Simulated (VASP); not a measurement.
# MoF6 (Im-3m) in VASP: single point with PBEsol

Aim: the single point of MoF6 with PBEsol.

Everything below comes from runs of VASP 6.6.1. Logs are shortened: lines on timing, memory, paths and dates and some standing lists are left out, and cuts for length are marked.

## Step 1: Starting point

Symmetry: Im-3m, No. 229, cubic system. Conventional cell: a = 6.335 Å, b = 6.335 Å, c = 6.335 Å, α = 90.00°, β = 90.00°, γ = 90.00°. Around Mo (site symmetry m-3m) lie 6 F at 1.83 Å. Around F (site symmetry 4mm) lie 1 Mo at 1.83 Å.

The cell comes from a database or a generator and needn't be the stable form of this composition.

## Step 2: Single point, PBEsol

Input file INCAR:

```
ALGO = Normal
EDIFF = 1E-6
ENCUT = 520
GGA = PS
ISIF = 2
ISMEAR = 0
LASPH = T
LCHARG = T
LELF = T
LREAL = F
LVHAR = T
LWAVE = F
NBANDS = 37
NELM = 60
PREC = Accurate
SIGMA = 0.01
```

Input file KPOINTS:

```
k-points
0
Gamma
  4 4 4
```

Input file POSCAR:

```
MoF6
1.0
   -3.1673430000      3.1673430000      3.1673430000
    3.1673430000     -3.1673430000      3.1673430000
    3.1673430000      3.1673430000     -3.1673430000
Mo F
1 6
Direct
    0.0000000000      0.0000000000      0.0000000000
    0.7106710000      0.7106710000      0.0000000000
    0.2893290000      0.2893290000      0.0000000000
    0.0000000000      0.2893290000      0.2893290000
    0.0000000000      0.7106710000      0.7106710000
    0.7106710000      0.0000000000      0.7106710000
    0.2893290000      0.0000000000      0.2893290000
```

Potentials or basis: VASP PAW PBE potentials, release 64 (Mo_sv, F).

Started as:

```
$ cat potpaw_PBE.64/Mo_sv/POTCAR potpaw_PBE.64/F/POTCAR > POTCAR
$ mpirun -np 1 vasp_std > vasp.out
```

OUTCAR:

```text
EDIFF = 1E-6
   ENCUT = 520
   GGA = PS
   ISIF = 2
   ISMEAR = 0
   LASPH = T
   LREAL = F
   NELM = 60
   PREC = Accurate

 ion  position               nearest neighbor table
   1  0.000  0.000  0.000-   2 1.83   3 1.83   4 1.83   5 1.83   6 1.83   7 1.83
   2  0.711  0.711  0.000-   1 1.83
   3  0.289  0.289  0.000-   1 1.83
   4  0.000  0.289  0.289-   1 1.83
   5  0.000  0.711  0.711-   1 1.83
   6  0.711  0.000  0.711-   1 1.83
   7  0.289  0.000  0.289-   1 1.83

  LATTYP: Found a body centered cubic cell.
 ALAT       =     6.3346860000

  Lattice vectors:

 A1 = (  -3.1673430000,   3.1673430000,   3.1673430000)
 A2 = (   3.1673430000,  -3.1673430000,   3.1673430000)
 A3 = (   3.1673430000,   3.1673430000,  -3.1673430000)

Analysis of symmetry for initial positions (statically):
=====================================================================
 Subroutine PRICEL returns:
 Original cell was already a primitive cell.

 Routine SETGRP: Setting up the symmetry group for a
 body centered cubic supercell.

 Subroutine GETGRP returns: Found 48 space group operations
 (whereof 48 operations were pure point group operations)
 out of a pool of 48 trial point group operations.

The static configuration has the point symmetry O_h .

Analysis of symmetry for dynamics (positions and initial velocities):
=====================================================================
 Subroutine PRICEL returns:
 Original cell was already a primitive cell.

 Routine SETGRP: Setting up the symmetry group for a
 body centered cubic supercell.

 Subroutine GETGRP returns: Found 48 space group operations
 (whereof 48 operations were pure point group operations)
 out of a pool of 48 trial point group operations.

The dynamic configuration has the point symmetry O_h .

 Subroutine INISYM returns: Found 48 space group operations
 (whereof 48 operations are pure point group operations),
 and found     1 'primitive' translations

----------------------------------------------------------------------------------------

                                     Primitive cell

  volume of cell :     127.0999

  direct lattice vectors                    reciprocal lattice vectors
    -3.167343000  3.167343000  3.167343000     0.000000000  0.157861021  0.157861021
     3.167343000 -3.167343000  3.167343000     0.157861021  0.000000000  0.157861021
     3.167343000  3.167343000 -3.167343000     0.157861021  0.157861021  0.000000000

  length of vectors
     5.485999001  5.485999001  5.485999001     0.223249197  0.223249197  0.223249197

  position of ions in fractional coordinates (direct lattice)
     0.000000000  0.000000000  0.000000000
     0.710671000  0.710671000  0.000000000
     0.289329000  0.289329000  0.000000000
     0.000000000  0.289329000  0.289329000
     0.000000000  0.710671000  0.710671000
     0.710671000  0.000000000  0.710671000
     0.289329000  0.000000000  0.289329000

  ion indices of the primitive-cell ions
   primitive index   ion index
                 1           1
                 2           2
                 3           3
                 4           4
                 5           5
                 6           6
                 7           7

----------------------------------------------------------------------------------------

 KPOINTS: k-points

Automatic generation of k-mesh.
 Grid dimensions read from file:
 generate k-points for:    4    4    4

 Generating k-lattice:

  Cartesian coordinates                     Fractional coordinates (reciprocal lattice)
     0.000000000  0.039465255  0.039465255     0.250000000  0.000000000  0.000000000
     0.039465255  0.000000000  0.039465255     0.000000000  0.250000000  0.000000000
     0.039465255  0.039465255  0.000000000     0.000000000  0.000000000  0.250000000

  Length of vectors
     0.055812299  0.055812299  0.055812299

  Shift w.r.t. Gamma in fractional coordinates (k-lattice)
     0.000000000  0.000000000  0.000000000

 Subroutine IBZKPT returns following result:
 ===========================================

 Found      8 irreducible k-points:

 Following reciprocal coordinates:
            Coordinates               Weight
  0.000000  0.000000  0.000000      1.000000
  0.250000  0.000000  0.000000     12.000000
  0.500000  0.000000  0.000000      6.000000
  0.250000  0.250000  0.000000     24.000000
  0.250000  0.250000  0.250000      2.000000
 -0.250000  0.250000  0.250000      6.000000
  0.500000  0.500000  0.250000     12.000000
  0.500000  0.500000  0.500000      1.000000
   k-points           NKPTS =      8   k-points in BZ     NKDIM =      8   number of bands    NBANDS=     37
   number of dos      NEDOS =    301   number of ions     NIONS =      7
   total plane-waves  NPLWV =  74088
   dimension x,y,z NGX =    42 NGY =   42 NGZ =   42
   dimension x,y,z NGXF=    84 NGYF=   84 NGZF=   84
   ions per type =               1   6
   NGX,Y,Z   is equivalent  to a cutoff of  12.73, 12.73, 12.73 a.u.
   NGXF,Y,Z  is equivalent  to a cutoff of  25.46, 25.46, 25.46 a.u.
 SYSTEM =  unknown system
   PREC   = accura    normal or accurate (medium, high low for compatibility)
   ISTART =      0    job   : 0-new  1-cont  2-samecut
   ICHARG =      2    charge: 1-file 2-atom 10-const
   ISPIN  =      1    spin polarized calculation?
   LNONCOLLINEAR =      F non collinear calculations
   LSORBIT =      F    spin-orbit coupling
   LASPH  =      T    aspherical Exc in radial PAW
   ENCUT  =  520.0 eV  38.22 Ry    6.18 a.u.  10.20 10.20 10.20*2*pi/ulx,y,z
   NELM   =     60;   NELMIN=  2; NELMDL= -5     # of ELM steps
   EDIFF  = 0.1E-05   stopping-criterion for ELM
   LREAL  =      F    real-space projection
   EDIFFG = 0.1E-04   stopping-criterion for IOM
   NSW    =      0    number of steps for IOM
   IBRION =     -1    ionic relax: 0-MD 1-quasi-New 2-CG
   NFREE  =      0    steps in history (QN), initial steepest desc. (CG)
   ISIF   =      2    stress and relaxation
   ISYM   =      2    0-nonsym 1-usesym 2-fastsym
   POTIM  = 0.5000    time-step for ionic-motion
   TEBEG  =    0.0;   TEEND  =   0.0 temperature during run
   PSTRESS=    0.0 pullay stress
   NELECT =      56.0000    total number of electrons
   NUPDOWN=      -1.0000    fix difference up-down
   EMIN   =  10.00;   EMAX   =-10.00  energy-range for DOS
   EFERMI =   0.00;   METHOD = LEGACY
   ISMEAR =     0;   SIGMA  =   0.01  broadening in eV -4-tet -1-fermi 0-gaus
   EFERMI_NEDOS =   21; number of points for ismear=-14 and -15
   IALGO  =     38    algorithm
   IMIX   =      4    mixing-type and parameters
     AMIX     =   0.40;   BMIX     =  1.00
     AMIX_MAG =   1.60;   BMIX_MAG =  1.00
  volume/ion in A,a.u.               =      18.16       122.53
  Fermi-wavevector in a.u.,A,eV,Ry     =   1.245726  2.354080 21.113962  1.551832
  Thomas-Fermi vector in A             =   2.379935
   LORBIT       =      0    0 simple, 1 ext, 2 COOP (PROOUT), +10 PAW based schemes
   GGA     = PS    functional components
   LHFCALC =     F    Hartree Fock is set to
   AEXX    =    0.0000 exact exchange contribution
   IVDW    =     0    specifies the selected vdW correction
   LEPSILON=     F    determine dielectric tensor
   LRPA    =     F    only Hartree local field effects (RPA)
 non-spin polarized calculation
 Gauss-broadening in eV      SIGMA  =   0.01
  energy-cutoff  :      520.00
  volume of cell :      127.10
 maximum number of plane-waves:      3463
 NGX is ok and might be reduce to    42
   NGX = 21   NGY = 21   NGZ = 21

 number of electron      56.0000002 magnetization

 Free energy of the ion-electron system (eV)
  ---------------------------------------------------
  ext. energy  EPLUGINS =         0.00000000
  ---------------------------------------------------
  free energy    TOTEN  =       -40.97759761 eV

  energy without entropy =      -40.97759761  energy(sigma->0) =      -40.97759761

 E-fermi :  -4.8040     XC(G=0):  -7.5787

 val. band max:       -4.9212393467   @ k =   0.0000   0.0000   0.0000
 cond. band min:      -0.6143455329   @ k =   0.2500   0.2500   0.0000
 fundamental gap:      4.3068938138
 Fermi energy:        -4.8039906453

 k-point     1 :       0.0000    0.0000    0.0000
  band No.  band energies     occupation
      1     -65.6233      2.00000
      2     -39.9071      2.00000
      3     -39.9071      2.00000
      4     -39.9071      2.00000
      5     -25.1841      2.00000
      6     -25.1173      2.00000
[... 29 lines left out ...]
     36      10.5119      0.00000
     37      10.5119      0.00000

 k-point     2 :       0.2500    0.0000    0.0000
  band No.  band energies     occupation
      1     -65.6233      2.00000
      2     -39.9072      2.00000
      3     -39.9071      2.00000
      4     -39.9071      2.00000
      5     -25.1534      2.00000
      6     -25.0997      2.00000
[... 29 lines left out ...]
     36       9.5141      0.00000
     37       9.7192      0.00000

 k-point     3 :       0.5000    0.0000    0.0000
  band No.  band energies     occupation
      1     -65.6233      2.00000
      2     -39.9074      2.00000
      3     -39.9072      2.00000
      4     -39.9071      2.00000
      5     -25.1409      2.00000
      6     -25.0587      2.00000
[... 29 lines left out ...]
     36       8.9848      0.00000
     37       9.4280      0.00000

 k-point     4 :       0.2500    0.2500    0.0000
  band No.  band energies     occupation
      1     -65.6233      2.00000
      2     -39.9073      2.00000
      3     -39.9072      2.00000
      4     -39.9072      2.00000
      5     -25.1116      2.00000
      6     -25.0859      2.00000
[... 29 lines left out ...]
     36       7.8947      0.00000
     37       9.1762      0.00000

 k-point     5 :       0.2500    0.2500    0.2500
  band No.  band energies     occupation
      1     -65.6233      2.00000
      2     -39.9073      2.00000
      3     -39.9073      2.00000
      4     -39.9073      2.00000
      5     -25.0718      2.00000
      6     -25.0402      2.00000
[... 29 lines left out ...]
     36       7.4542      0.00000
     37       7.4542      0.00000

 k-point     6 :      -0.2500    0.2500    0.2500
  band No.  band energies     occupation
      1     -65.6233      2.00000
      2     -39.9073      2.00000
      3     -39.9071      2.00000
      4     -39.9071      2.00000
      5     -25.1518      2.00000
      6     -25.1266      2.00000
[... 29 lines left out ...]
     36       8.6667      0.00000
     37       9.6347      0.00000

 k-point     7 :       0.5000    0.5000    0.2500
  band No.  band energies     occupation
      1     -65.6233      2.00000
      2     -39.9073      2.00000
      3     -39.9072      2.00000
      4     -39.9071      2.00000
      5     -25.1389      2.00000
      6     -25.0996      2.00000
[... 29 lines left out ...]
     36       8.3080      0.00000
     37       9.4067      0.00000

 k-point     8 :       0.5000    0.5000    0.5000
  band No.  band energies     occupation
      1     -65.6233      2.00000
      2     -39.9072      2.00000
      3     -39.9072      2.00000
      4     -39.9072      2.00000
      5     -25.1374      2.00000
      6     -25.1357      2.00000
[... 29 lines left out ...]
     36       7.9866      0.00000
     37       8.8938      0.00000

------------------------ aborting loop because EDIFF is reached ----------------------------------------

  FORCE on cell =-STRESS in cart. coord.  units (eV):
  Direction    XX          YY          ZZ          XY          YZ          ZX
  --------------------------------------------------------------------------------------
  -------------------------------------------------------------------------------------
  Total        0.6434936      0.6434936      0.6434936      0.0000000      0.0000000     -0.0000000
  in kB        8.1116556      8.1116556      8.1116556      0.0000000      0.0000000     -0.0000000
  external PRESSURE =       8.1116556 kB  Pullay stress =       0.0000000 kB

 VOLUME and BASIS-vectors are now :
 -----------------------------------------------------------------------------
  energy-cutoff  :      520.00
  volume of cell :      127.10
      direct lattice vectors                 reciprocal lattice vectors
    -3.167343000  3.167343000  3.167343000     0.000000000  0.157861021  0.157861021
     3.167343000 -3.167343000  3.167343000     0.157861021  0.000000000  0.157861021
     3.167343000  3.167343000 -3.167343000     0.157861021  0.157861021  0.000000000

 POSITION                                       TOTAL-FORCE (eV/Angst)
 -----------------------------------------------------------------------------------
      0.00000      0.00000      0.00000         0.000000     -0.000000     -0.000000
      0.00000      0.00000      4.50188        -0.000000     -0.000000     -0.047048
      0.00000      0.00000      1.83281         0.000000      0.000000      0.047048
      1.83281      0.00000      0.00000         0.047048      0.000000      0.000000
      4.50188      0.00000      0.00000        -0.047048      0.000000      0.000000
      0.00000      4.50188      0.00000         0.000000     -0.047048      0.000000
      0.00000      1.83281      0.00000         0.000000      0.047048      0.000000
 -----------------------------------------------------------------------------------
    total drift:                                0.000000      0.000000     -0.000000

  FREE ENERGIE OF THE ION-ELECTRON SYSTEM (eV)
  ---------------------------------------------------
  free  energy   TOTEN  =       -40.9775976058 eV

  energy  without entropy=      -40.9775976058  energy(sigma->0) =      -40.97759761
```

It took 39 s on 1 thread of Intel Xeon Platinum 8559C (Emerald Rapids), shared host; peak memory 0.25 GiB.

What came out:

* Free energy: -40.9776 eV
* Pressure: 0.8 GPa
* Largest force: 0.047 eV/Å
* Band gap on the k mesh: 4.31 eV, indirect (least direct gap 4.39 eV)

Forces in eV/Å, atoms in the order of the input:
```
Mo   0.000  0.000  0.000
F    0.000  0.000 -0.047
F    0.000  0.000  0.047
F    0.047  0.000  0.000
F   -0.047  0.000  0.000
F    0.000 -0.047  0.000
F    0.000  0.047  0.000
```

Levels at points of the mesh, in eV from the valence-band top:
```
           k point  band 26  band 27  band 28  band 29  band 30  band 31
(0.00, 0.00, 0.00)     0.00     0.00     0.00     4.42     4.42     4.42
(0.50, 0.00, 0.00)    -0.16    -0.10    -0.08     4.31     4.31     4.43
(0.50, 0.50, 0.50)    -0.04    -0.04    -0.04     4.42     4.42     4.42
```

Caveat: the PAW data sets were made with another functional, which shifts forces and pressure a little.
